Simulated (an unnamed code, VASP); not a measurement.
# H2CClF: VASP beside the unnamed code, part 2 of 2

One calculation is typed for both programs; each brings its own data sets. How far apart do they land? The cell is taken from a series of runs on this material, whose earlier steps may have relaxed, scaled, displaced or heated it; both programs get it as it stands.

VASP 6.6.1 and the unnamed code.

So far. Step 3 (VASP: single point, PBEsol, pair 1): The run ends at a pressure of 5.76 GPa, with forces up to 1.8 eV/Å.

### Step 6. VASP: single point, PBEsol, pair 2

Level of this step: PBEsol; plane waves and PAW (Cl, F, C, H) (VASP).

The same cell, functional and mesh now go to VASP, with its own data sets.

The input, INCAR:

```
SYSTEM = H2CClF
PREC = Accurate
ENCUT = 520
EDIFF = 1E-06
NELM = 120
ISMEAR = 0
SIGMA = 0.01
LREAL = .FALSE.
ALGO = Normal
GGA = PS
NBANDS = 30
LORBIT = 11
LWAVE = .FALSE.
LCHARG = .FALSE.
ISIF = 2
LASPH = .TRUE.
GGA_COMPAT = .FALSE.
EFERMI = MIDGAP
KPAR = 2
```

The input, POSCAR:

```
H2CClF
1.0
    4.9527457362      0.0000000000      0.0000000000
    0.0000000000      4.0916431283      0.0000000000
   -2.0857434464      0.0000000000      6.3419594180
Cl F C H
2 2 2 4
Direct
    0.8301000000      0.5061000000      0.6339000000
    0.1699000000      0.0061000000      0.3661000000
    0.7372000000      0.4575000000      0.9860000000
    0.2628000000      0.9575000000      0.0140000000
    0.6494000000      0.6398000000      0.8084000000
    0.3506000000      0.1398000000      0.1916000000
    0.4280000000      0.6060000000      0.7350000000
    0.5720000000      0.1060000000      0.2650000000
    0.7080000000      0.8911000000      0.8500000000
    0.2920000000      0.3911000000      0.1500000000
```

The input, KPOINTS:

```
Automatic mesh
0
Gamma
5 6 4
0 0 0
```

PAW data sets: Cl, F, C and H (PBE family, release 64).

Run with:

```bash
mpirun -np 2 vasp_std
```

Numbers of over 12 decimals in the logs are rounded to 6 here.

The program printed:

```text
[banner, memory and clock lines left out]
running    2 mpi-ranks, on    1 nodes
[...]
[... a notice as in an earlier step ...]

 LDA part: xc-table for (Slater+PW92), standard interpolation
 POSCAR, INCAR and KPOINTS ok, starting setup
[...]
entering main loop
       N       E                     dE             d eps       ncg     rms          rms(c)
DAV:   1     0.237208002098E+03    0.23721E+03   -0.19549E+04  2640   0.118E+03
DAV:   2    -0.305017871168E+02   -0.26771E+03   -0.26145E+03  3328   0.261E+02
DAV:   3    -0.485074606827E+02   -0.18006E+02   -0.17916E+02  3484   0.736E+01
DAV:   4    -0.487028875565E+02   -0.19543E+00   -0.19522E+00  3408   0.873E+00
[...]
DAV:  13    -0.462978842529E+02   -0.32579E-04   -0.37769E-05  2874   0.364E-02    0.541E-03
DAV:  14    -0.462978854984E+02   -0.12456E-05   -0.11744E-06  2816   0.904E-03    0.256E-03
DAV:  15    -0.462978864164E+02   -0.91800E-06   -0.13052E-06  2226   0.816E-03
   1 F= -.46297886E+02 E0= -.46297886E+02  d E =0.000000E+00
```

From OUTCAR (step 6):

```text
  Total        2.9516254      2.7960382      3.9714716      0.0000000      0.0000000      0.7241018
  in kB       36.7963371     34.8567138     49.5102135      0.0000000      0.0000000      9.0269902
  external PRESSURE =      40.3877548 kB  Pullay stress =       0.0000000 kB

 POSITION                                       TOTAL-FORCE (eV/Angst)
 -----------------------------------------------------------------------------------
      2.78912      2.07078      4.02017         0.157845     -0.023891     -0.280741
      0.07788      0.02496      2.32179        -0.157845     -0.023891      0.280741
      1.59462      1.87193      6.25317        -0.042501     -0.735672      1.075340
      1.27238      3.91775      0.08879         0.042501     -0.735672     -1.075340
      1.53020      2.61783      5.12684         0.995551      0.295105     -0.205978
      1.33680      0.57201      1.21512        -0.995551      0.295105      0.205978
      0.58675      2.47954      4.66134        -1.199051     -0.175872     -0.664264
      2.28025      0.43371      1.68062         1.199051     -0.175872      0.664264
      1.73366      3.64606      5.39067         0.124236      0.640331      0.009908
      1.13334      1.60024      0.95129        -0.124236      0.640331     -0.009908
 -----------------------------------------------------------------------------------
    total drift:                                0.000000     -0.000157     -0.000001

  FREE ENERGIE OF THE ION-ELECTRON SYSTEM (eV)
  ---------------------------------------------------
  free  energy   TOTEN  =       -46.2978864164 eV

  energy  without entropy=      -46.2978864164  energy(sigma->0) =      -46.29788642

[... 1 part as in an earlier step ...]

[... 2 further parts left out ...]
[key lines of the parts left out:]
E-fermi :   1.4918
```

The run ends at a pressure of 4.04 GPa, with forces up to 1.4 eV/Å.

### Step 7. Differences

The two programs side by side:

| quantity | unnamed code | VASP | difference |
| --- | --- | --- | --- |
| gap on the k mesh (eV) | 6.159 | 6.206 | -0.047 |

A gap on the mesh is an upper bound, since the band edges may lie between its points.

### Step 8. VASP: single point, PBEsol, pair 3

With cell and atoms fixed, the geometry can't cause a difference; cores, projectors, grids and the points listed under the comparison can. The cell compared in this pair holds 131.20 Å³, against 128.52 Å³ for the pair before.

INCAR is that of step 6.

POSCAR, as its differences from that of step 6:

```diff
@@ -2,5 +2,5 @@
 1.0
-    4.9527457362      0.0000000000      0.0000000000
-    0.0000000000      4.0916431283      0.0000000000
-   -2.0857434464      0.0000000000      6.3419594180
+    4.9869036827      0.0000000000      0.0000000000
+    0.0000000000      4.1198622485      0.0000000000
+   -2.1001283385      0.0000000000      6.3856984513
 Cl F C H
```

KPOINTS is that of step 6.

Run with:

```bash
mpirun -np 2 vasp_std
```

The program printed:

```text
[... set-up lines as in an earlier step ...]
 entering main loop
       N       E                     dE             d eps       ncg     rms          rms(c)
DAV:   1     0.239468614340E+03    0.23947E+03   -0.19562E+04  2640   0.118E+03
DAV:   2    -0.297490435968E+02   -0.26922E+03   -0.26262E+03  3284   0.260E+02
DAV:   3    -0.484581972396E+02   -0.18709E+02   -0.18615E+02  3460   0.744E+01
DAV:   4    -0.486675543907E+02   -0.20936E+00   -0.20914E+00  3412   0.898E+00
[...]
DAV:  13    -0.463559339670E+02   -0.34139E-04   -0.37607E-05  2886   0.356E-02    0.498E-03
DAV:  14    -0.463559352912E+02   -0.13241E-05   -0.10306E-06  2816   0.775E-03    0.254E-03
DAV:  15    -0.463559361842E+02   -0.89304E-06   -0.11831E-06  2250   0.787E-03
   1 F= -.46355936E+02 E0= -.46355936E+02  d E =0.000000E+00
```

OUTCAR, selected parts (step 8):

```text
  Total        1.8464936      1.7393926      2.4892521      0.0000000      0.0000000      0.9009686
  in kB       22.5494683     21.2415464     30.3988663      0.0000000      0.0000000     11.0026719
  external PRESSURE =      24.7299603 kB  Pullay stress =       0.0000000 kB

 POSITION                                       TOTAL-FORCE (eV/Angst)
 -----------------------------------------------------------------------------------
      2.80836      2.08506      4.04789        -0.037175      0.051717     -0.091667
      0.07842      0.02513      2.33780         0.037175      0.051717      0.091667
      1.60562      1.88484      6.29630        -0.049336     -0.509470      0.706221
      1.28116      3.94477      0.08940         0.049336     -0.509470     -0.706221
      1.54075      2.63589      5.16220         0.963871      0.241940     -0.106097
      1.34602      0.57596      1.22350        -0.963871      0.241940      0.106097
      0.59080      2.49664      4.69349        -0.936812     -0.161814     -0.533787
      2.29597      0.43671      1.69221         0.936812     -0.161814      0.533787
      1.74562      3.67121      5.42784         0.094873      0.377626     -0.039418
      1.14116      1.61128      0.95785        -0.094873      0.377626      0.039418
 -----------------------------------------------------------------------------------
    total drift:                               -0.000001     -0.002132      0.000001

  FREE ENERGIE OF THE ION-ELECTRON SYSTEM (eV)
  ---------------------------------------------------
  free  energy   TOTEN  =       -46.3559361842 eV

  energy  without entropy=      -46.3559361842  energy(sigma->0) =      -46.35593618

[... 1 part as in an earlier step ...]

[... 2 further parts left out ...]
[key lines of the parts left out:]
E-fermi :   1.3063
```

The run ends at a pressure of 2.47 GPa, with forces up to 1.1 eV/Å.

### Step 9. The unnamed code: single point, PBEsol, pair 3

The same cell, functional and mesh now go to the unnamed code, which takes its cutoff from its data sets.

The cell is taken from a series of runs on this material, whose earlier steps may have relaxed, scaled, displaced or heated it; both programs get it as it stands.

The input, input.yaml:

```yaml
crystal:
  lattice:
    - [4.9869036827, 0.0, 0.0]
    - [0.0, 4.1198622485, 0.0]
    - [-2.1001283385, 0.0, 6.3856984513]
  atoms:
    - { symbol: Cl, position: [0.8301, 0.5061, 0.6339] }
    - { symbol: Cl, position: [0.1699, 0.0061, 0.3661] }
    - { symbol: F, position: [0.7372, 0.4575, 0.986] }
    - { symbol: F, position: [0.2628, 0.9575, 0.014] }
    - { symbol: C, position: [0.6494, 0.6398, 0.8084] }
    - { symbol: C, position: [0.3506, 0.1398, 0.1916] }
    - { symbol: H, position: [0.428, 0.606, 0.735] }
    - { symbol: H, position: [0.572, 0.106, 0.265] }
    - { symbol: H, position: [0.708, 0.8911, 0.85] }
    - { symbol: H, position: [0.292, 0.3911, 0.15] }
kpoints:
  mp_grid: { grid: [5, 6, 4] }
scf:
  occupations: { method: fixed }
hamiltonian:
  xc: pbesol
  pseudopotentials: { kind: paw }
output:
  optics:
    e_range: [0, 14]
    de: 0.05
    sigma: 0.1
    nscf_kmesh: { grid: [6, 6, 4] }
    bands: { spectra_wanted_up_to: 14 }
```

Run with:

```bash
dft run input.yaml --threads 4 --pin off --max-ram 8192MiB --backend cpu --events-out ev --progress --plain --runs-dir out
```

The program printed:

```text
[...]
Crystal: 10 atoms, lattice volume = 131.196 Å³
Basis set: ecut = 420 eV, 2561 PW (Γ)
Bands: 30, of which v1, the nominal top of the filled ones, is band 20 counted from 1 (19 counted from 0)
Symmetry: 2 space group operations
[...]
k-points: 44 of 120 (time reversal used)
[...]
--- Band table (eV; the first three rows and the last of 44) ---
  k-point 0: bands = [... 16 lower, -1.3155, -1.2279, -1.2125, -0.7454, 5.8304, 6.1911, 6.5510, 7.8405, ... 6 higher]
  k-point 1: bands = [... 16 lower, -1.3786, -1.1982, -1.1440, -0.7582, 5.8593, 6.0913, 6.6693, 7.5749, ... 6 higher]
  k-point 2: bands = [... 16 lower, -1.3983, -1.1928, -1.0864, -0.7746, 5.9480, 5.9526, 6.8201, 7.2974, ... 6 higher]
  k-point 43: bands = [... 16 lower, -1.3258, -1.3258, -0.5293, -0.5293, 6.0983, 6.0983, 7.1908, 7.1908, ... 6 higher]
[key lines of the parts left out:]
SCF converged after 10 iterations
Free energy (F): -4278.936405 eV
Fermi energy:    -0.517896 eV
```

Run time: 82 s. Hardware: 4 threads of Intel Xeon at 2.50GHz (Skylake/Cascade Lake), shared host; peak memory 1.5 GiB.

### Step 10. Side by side

Both answers:

| quantity | unnamed code | VASP | difference |
| --- | --- | --- | --- |
| gap on the k mesh (eV) | 6.067 | 6.112 | -0.045 |

A gap on the mesh is an upper bound, since the band edges may lie between its points.

### Step 11. Results

```yaml
difference_in_gap_on_the_k_mesh_single_point_pbesol_pair_1: -0.049 eV
difference_in_gap_on_the_k_mesh_single_point_pbesol_pair_2: -0.047 eV
difference_in_gap_on_the_k_mesh_single_point_pbesol_pair_3: -0.045 eV
```

In words: The difference in gap on the k mesh is -0.049 eV (single point, PBEsol, pair 1), within the 0.08 eV picked in this series as the mark of a large difference. 4 further pairs of this series are not shown here. Such differences can come from data sets, numerical settings and the points named under the comparisons, not from the functional's error against experiment.

[Lines on the potential files, build, host, timing and source positions are cut from VASP's logs without a mark.]

[Logs are printed without paths, hosts, clocks, repeated set-up lines and the standing remarks that a program may print on its own settings, such as how far it seeks lower states.]

[Hosts, paths, dates, database ids (printed as entryN), source tags and the programs' standing remarks are cut or masked in the printed files.]

[VASP runs that did not converge can be left out without a line of their own.]
